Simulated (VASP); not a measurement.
# Rb3Na (Cm) in VASP: single point with PBEsol

Aim: the single point of Rb3Na with PBEsol.

All numbers are computed with VASP 6.6.1; they aren't measurements. Logs are shortened: lines on timing, memory, paths and dates and some standing lists are left out, and cuts for length are marked.

## 1. The cell of the first run

It takes space group Cm (No. 8, monoclinic). The conventional cell has a = 9.544 Å, b = 9.614 Å, c = 6.672 Å, α = 90.00°, β = 90.12°, γ = 90.00°. Within 5.7 Å of Rb (site symmetry 1) lie 8 Rb at 4.36 to 5.19 Å and 4 Na at 4.49 to 5.02 Å. Within 5.7 Å of Rb (site symmetry m) lie 8 Rb at 4.36 to 5.19 Å and 4 Na at 4.63 to 4.93 Å. Na (site symmetry m) has 12 Rb at 4.49 to 5.02 Å within 5.9 Å.

## 2. Single point, PBEsol (strained and its atoms moved)

INCAR

```
ALGO = Normal
EDIFF = 1E-6
ENCUT = 520
GGA = PS
ISIF = 2
ISMEAR = 0
LASPH = True
LCHARG = True
LELF = True
LREAL = False
LVHAR = True
LWAVE = False
NBANDS = 25
NELM = 100
PREC = Accurate
SIGMA = 0.1
```

KPOINTS

```
k-points
0
Gamma
  6 6 6
```

POSCAR

```
Rb3Na
1.0
    6.7733077740      0.0050028424      0.0248790001
    0.0050028424      6.6718988062     -0.0050028424
    0.0248790001     -0.0050028424      6.7733077740
Rb Na
3 1
Direct
   -0.0018735666      0.5309679726      0.5066480096
    0.4964530460     -0.0556848172      0.5035469540
    0.4933519904      0.5309679726      0.0018735666
    0.0120685301     -0.0062511281     -0.0120685301
```

Potentials or basis: VASP PAW PBE potentials, release 64 (Rb_sv, Na_pv).

Launch:

```
cat potpaw_PBE.64/Rb_sv/POTCAR potpaw_PBE.64/Na_pv/POTCAR > POTCAR
mpirun -np 1 vasp_std > vasp.out
```

OUTCAR:

```text
EDIFF = 1E-6
   ENCUT = 520
   GGA = PS
   ISIF = 2
   ISMEAR = 0
   LASPH = True
   LREAL = False
   NELM = 100
   PREC = Accurate

 ion  position               nearest neighbor table
   1  0.998  0.531  0.507-   2 4.36   2 4.37   3 4.76   3 4.77   3 4.77   3 4.85   2 5.16   2 5.19

   2  0.496  0.944  0.504-   1 4.36   3 4.36   1 4.37   3 4.37   1 5.16   3 5.16   3 5.19   1 5.19

   3  0.493  0.531  0.002-   2 4.36   2 4.37   1 4.76   1 4.77   1 4.77   1 4.85   2 5.16   2 5.19

   4  0.012  0.994  0.988-

  LATTYP: Found a base centered monoclinic cell.
 ALAT       =     9.5437247418
 B/A-ratio  =     1.0073727183
 C/A-ratio  =     0.6990879073
 COS(beta)  =    -0.0021088337

  Lattice vectors:

 A1 = (  -6.7733077740,  -0.0050028424,  -0.0248790001)
 A2 = (   0.0248790001,  -0.0050028424,   6.7733077740)
 A3 = (   0.0050028424,   6.6718988062,  -0.0050028424)

Analysis of symmetry for initial positions (statically):
=====================================================================
 Subroutine PRICEL returns:
 Original cell was already a primitive cell.

 Routine SETGRP: Setting up the symmetry group for a
 base centered monoclinic supercell.

 Subroutine GETGRP returns: Found  2 space group operations
 (whereof  2 operations were pure point group operations)
 out of a pool of  4 trial point group operations.

The static configuration has the point symmetry C_1h.

Analysis of symmetry for dynamics (positions and initial velocities):
=====================================================================
 Subroutine PRICEL returns:
 Original cell was already a primitive cell.

 Routine SETGRP: Setting up the symmetry group for a
 base centered monoclinic supercell.

 Subroutine GETGRP returns: Found  2 space group operations
 (whereof  2 operations were pure point group operations)
 out of a pool of  4 trial point group operations.

The dynamic configuration has the point symmetry C_1h.

 Subroutine INISYM returns: Found  2 space group operations
 (whereof  2 operations are pure point group operations),
 and found     1 'primitive' translations

----------------------------------------------------------------------------------------

                                     Primitive cell

  volume of cell :     306.0869

  direct lattice vectors                    reciprocal lattice vectors
     6.773307774  0.005002842  0.024879000     0.147640427 -0.000111113 -0.000542379
     0.005002842  6.671898806 -0.005002842    -0.000111113  0.149882536  0.000111113
     0.024879000 -0.005002842  6.773307774    -0.000542379  0.000111113  0.147640427

  length of vectors
     6.773355313  6.671902558  6.773355313     0.147641465  0.149882618  0.147641465

  position of ions in fractional coordinates (direct lattice)
     0.998126433  0.530967973  0.506648010
     0.496453046  0.944315183  0.503546954
     0.493351990  0.530967973  0.001873567
     0.012068530  0.993748872  0.987931470

  ion indices of the primitive-cell ions
   primitive index   ion index
                 1           1
                 2           2
                 3           3
                 4           4

----------------------------------------------------------------------------------------

 KPOINTS: k-points

Automatic generation of k-mesh.
 Grid dimensions read from file:
 generate k-points for:    6    6    6

 Generating k-lattice:

  Cartesian coordinates                     Fractional coordinates (reciprocal lattice)
     0.024606738 -0.000018519 -0.000090397     0.166666667 -0.000000000  0.000000000
    -0.000018519  0.024980423  0.000018519    -0.000000000  0.166666667  0.000000000
    -0.000090397  0.000018519  0.024606738     0.000000000  0.000000000  0.166666667

  Length of vectors
     0.024606911  0.024980436  0.024606911

  Shift w.r.t. Gamma in fractional coordinates (k-lattice)
     0.000000000  0.000000000  0.000000000

 Subroutine IBZKPT returns following result:
 ===========================================

 Found     68 irreducible k-points:

 Following reciprocal coordinates:
            Coordinates               Weight
  0.000000  0.000000  0.000000      1.000000
  0.166667 -0.000000  0.000000      4.000000
  0.333333 -0.000000  0.000000      4.000000
  0.500000 -0.000000  0.000000      2.000000
  0.000000  0.166667 -0.000000      2.000000
  0.166667  0.166667  0.000000      4.000000
[... 16 lines left out ...]
  0.500000 -0.000000  0.166667      4.000000
 -0.333333  0.000000  0.166667      4.000000
 [... further k-points ...]
   k-points           NKPTS =     68   k-points in BZ     NKDIM =     68   number of bands    NBANDS=     25
   number of dos      NEDOS =    301   number of ions     NIONS =      4
   total plane-waves  NPLWV = 125000
   dimension x,y,z NGX =    50 NGY =   50 NGZ =   50
   dimension x,y,z NGXF=   100 NGYF=  100 NGZF=  100
   ions per type =               3   1
   NGX,Y,Z   is equivalent  to a cutoff of  12.27, 12.46, 12.27 a.u.
   NGXF,Y,Z  is equivalent  to a cutoff of  24.54, 24.92, 24.54 a.u.
 SYSTEM =  unknown system
   PREC   = accura    normal or accurate (medium, high low for compatibility)
   ISTART =      0    job   : 0-new  1-cont  2-samecut
   ICHARG =      2    charge: 1-file 2-atom 10-const
   ISPIN  =      1    spin polarized calculation?
   LNONCOLLINEAR =      F non collinear calculations
   LSORBIT =      F    spin-orbit coupling
   LASPH  =      T    aspherical Exc in radial PAW
   ENCUT  =  520.0 eV  38.22 Ry    6.18 a.u.  12.59 12.41 12.59*2*pi/ulx,y,z
   NELM   =    100;   NELMIN=  2; NELMDL= -5     # of ELM steps
   EDIFF  = 0.1E-05   stopping-criterion for ELM
   LREAL  =      F    real-space projection
   EDIFFG = 0.1E-04   stopping-criterion for IOM
   NSW    =      0    number of steps for IOM
   IBRION =     -1    ionic relax: 0-MD 1-quasi-New 2-CG
   NFREE  =      0    steps in history (QN), initial steepest desc. (CG)
   ISIF   =      2    stress and relaxation
   ISYM   =      2    0-nonsym 1-usesym 2-fastsym
   POTIM  = 0.5000    time-step for ionic-motion
   TEBEG  =    0.0;   TEEND  =   0.0 temperature during run
   PSTRESS=    0.0 pullay stress
   NELECT =      34.0000    total number of electrons
   NUPDOWN=      -1.0000    fix difference up-down
   EMIN   =  10.00;   EMAX   =-10.00  energy-range for DOS
   EFERMI =   0.00;   METHOD = LEGACY
   ISMEAR =     0;   SIGMA  =   0.10  broadening in eV -4-tet -1-fermi 0-gaus
   EFERMI_NEDOS =   21; number of points for ismear=-14 and -15
   IALGO  =     38    algorithm
   IMIX   =      4    mixing-type and parameters
     AMIX     =   0.40;   BMIX     =  1.00
     AMIX_MAG =   1.60;   BMIX_MAG =  1.00
  volume/ion in A,a.u.               =      76.52       516.39
  Fermi-wavevector in a.u.,A,eV,Ry     =   0.786960  1.487140  8.426179  0.619307
  Thomas-Fermi vector in A             =   1.891605
   LORBIT       =      0    0 simple, 1 ext, 2 COOP (PROOUT), +10 PAW based schemes
   GGA     = PS    functional components
   LHFCALC =     F    Hartree Fock is set to
   AEXX    =    0.0000 exact exchange contribution
   IVDW    =     0    specifies the selected vdW correction
   LEPSILON=     F    determine dielectric tensor
   LRPA    =     F    only Hartree local field effects (RPA)
 non-spin polarized calculation
 Gauss-broadening in eV      SIGMA  =   0.10
  energy-cutoff  :      520.00
  volume of cell :      306.09
 maximum number of plane-waves:      8280
   NGX = 25   NGY = 25   NGZ = 25

 number of electron      34.0000000 magnetization

 Free energy of the ion-electron system (eV)
  ---------------------------------------------------
  ext. energy  EPLUGINS =         0.00000000
  ---------------------------------------------------
  free energy    TOTEN  =        -4.25589021 eV

  energy without entropy =       -4.24105974  energy(sigma->0) =       -4.24847497

 E-fermi :  -0.0247     XC(G=0):  -5.6892

 val. band max:       -0.0352124727   @ k =  -0.3333  -0.1667   0.3333
 cond. band min:      -0.0136042260   @ k =   0.3333   0.1667   0.3333
 fundamental gap:      0.0216082467
 Fermi energy:        -0.0247425490

 k-point     1 :       0.0000    0.0000    0.0000
  band No.  band energies     occupation
      1     -28.8717      2.00000
      2     -28.8315      2.00000
      3     -28.8274      2.00000
      4     -25.1332      2.00000
      5     -25.1321      2.00000
      6     -25.1320      2.00000
[... 17 lines left out ...]
     24       2.2462      0.00000
     25       2.2535      0.00000

 k-point     2 :       0.1667   -0.0000    0.0000
  band No.  band energies     occupation
      1     -28.8715      2.00000
      2     -28.8313      2.00000
      3     -28.8277      2.00000
      4     -25.1332      2.00000
      5     -25.1321      2.00000
      6     -25.1320      2.00000
[... 17 lines left out ...]
     24       2.2513      0.00000
     25       2.3194      0.00000

 k-point     3 :       0.3333   -0.0000    0.0000
  band No.  band energies     occupation
      1     -28.8712      2.00000
      2     -28.8307      2.00000
      3     -28.8286      2.00000
      4     -25.1332      2.00000
      5     -25.1321      2.00000
      6     -25.1320      2.00000
[... 17 lines left out ...]
     24       2.5011      0.00000
     25       2.6504      0.00000

 k-point     4 :       0.5000   -0.0000    0.0000
  band No.  band energies     occupation
      1     -28.8710      2.00000
      2     -28.8301      2.00000
      3     -28.8294      2.00000
      4     -25.1332      2.00000
      5     -25.1321      2.00000
      6     -25.1320      2.00000
[... 17 lines left out ...]
     24       2.2661      0.00000
     25       2.6482      0.00000

 k-point     5 :       0.0000    0.1667   -0.0000
  band No.  band energies     occupation
      1     -28.8716      2.00000
      2     -28.8316      2.00000
      3     -28.8273      2.00000
      4     -25.1332      2.00000
      5     -25.1321      2.00000
      6     -25.1320      2.00000
[... 17 lines left out ...]
     24       2.1895      0.00000
     25       2.1988      0.00000

 k-point     6 :       0.1667    0.1667    0.0000
  band No.  band energies     occupation
      1     -28.8714      2.00000
      2     -28.8314      2.00000
      3     -28.8277      2.00000
      4     -25.1332      2.00000
      5     -25.1321      2.00000
      6     -25.1320      2.00000
[... 17 lines left out ...]
     24       2.2094      0.00000
     25       2.2722      0.00000
[... 393 lines left out ...]
 k-point    21 :       0.1667    0.0000    0.1667
  band No.  band energies     occupation
      1     -28.8713      2.00000
      2     -28.8312      2.00000
      3     -28.8280      2.00000
      4     -25.1332      2.00000
      5     -25.1321      2.00000
      6     -25.1320      2.00000
[... 17 lines left out ...]
     24       2.2533      0.00000
     25       2.3866      0.00000

 k-point    22 :       0.3333   -0.0000    0.1667
  band No.  band energies     occupation
      1     -28.8710      2.00000
      2     -28.8307      2.00000
      3     -28.8288      2.00000
      4     -25.1332      2.00000
      5     -25.1321      2.00000
      6     -25.1320      2.00000
[... 17 lines left out ...]
     24       2.4941      0.00000
     25       2.7383      0.00000

 k-point    23 :       0.5000   -0.0000    0.1667
  band No.  band energies     occupation
      1     -28.8708      2.00000
      2     -28.8301      2.00000
      3     -28.8295      2.00000
      4     -25.1332      2.00000
      5     -25.1321      2.00000
      6     -25.1320      2.00000
[... 17 lines left out ...]
     24       2.6488      0.00000
     25       2.7494      0.00000

 k-point    24 :      -0.3333    0.0000    0.1667
  band No.  band energies     occupation
      1     -28.8710      2.00000
      2     -28.8306      2.00000
      3     -28.8289      2.00000
      4     -25.1332      2.00000
      5     -25.1321      2.00000
      6     -25.1320      2.00000
[... 17 lines left out ...]
     24       2.4937      0.00000
     25       2.7384      0.00000

 [... further k-points ...]

------------------------ aborting loop because EDIFF is reached ----------------------------------------

  FORCE on cell =-STRESS in cart. coord.  units (eV):
  Direction    XX          YY          ZZ          XY          YZ          ZX
  --------------------------------------------------------------------------------------
  -------------------------------------------------------------------------------------
  Total       -0.1330655     -0.2628362     -0.1330655     -0.0208319      0.0208319     -0.0316812
  in kB       -0.6965163     -1.3757863     -0.6965163     -0.1090421      0.1090421     -0.1658319
  external PRESSURE =      -0.9229396 kB  Pullay stress =       0.0000000 kB

 VOLUME and BASIS-vectors are now :
 -----------------------------------------------------------------------------
  energy-cutoff  :      520.00
  volume of cell :      306.09
      direct lattice vectors                 reciprocal lattice vectors
     6.773307774  0.005002842  0.024879000     0.147640427 -0.000111113 -0.000542379
     0.005002842  6.671898806 -0.005002842    -0.000111113  0.149882536  0.000111113
     0.024879000 -0.005002842  6.773307774    -0.000542379  0.000111113  0.147640427

 POSITION                                       TOTAL-FORCE (eV/Angst)
 -----------------------------------------------------------------------------------
      6.77588      3.54502      3.45386        -0.009734     -0.186111     -0.022157
      3.37988      6.30034      3.41831         0.014679      0.326345     -0.014679
      3.34433      3.54502      0.02231         0.022157     -0.186111      0.009734
      0.11129      6.62531      6.68689        -0.027102      0.045877      0.027102
 -----------------------------------------------------------------------------------
    total drift:                                0.000718      0.000137     -0.000725

  FREE ENERGIE OF THE ION-ELECTRON SYSTEM (eV)
  ---------------------------------------------------
  free  energy   TOTEN  =        -4.2558902087 eV

  energy  without entropy=       -4.2410597405  energy(sigma->0) =       -4.24847497
```

Wall time 2.1 min (1 thread of Intel Xeon 6975P-C (Granite Rapids), shared host); peak memory 0.6 GiB.

Results:

| Item | Value |
| --- | --- |
| Free energy | -4.2559 eV |
| Pressure | -0.1 GPa |
| Largest force | 0.327 eV/Å |
| Band gap on the k mesh | zero (bands 17 and 18 overlap by 0.66 eV) |

Forces on the atoms (eV/Å):
```
Rb  -0.010 -0.186 -0.022
Rb   0.015  0.326 -0.015
Rb   0.022 -0.186  0.010
Na  -0.027  0.046  0.027
```

Caveat: the cell differs from its parent crystal (strained and its atoms moved); the PAW data sets were made with another functional, which shifts forces and pressure a little.
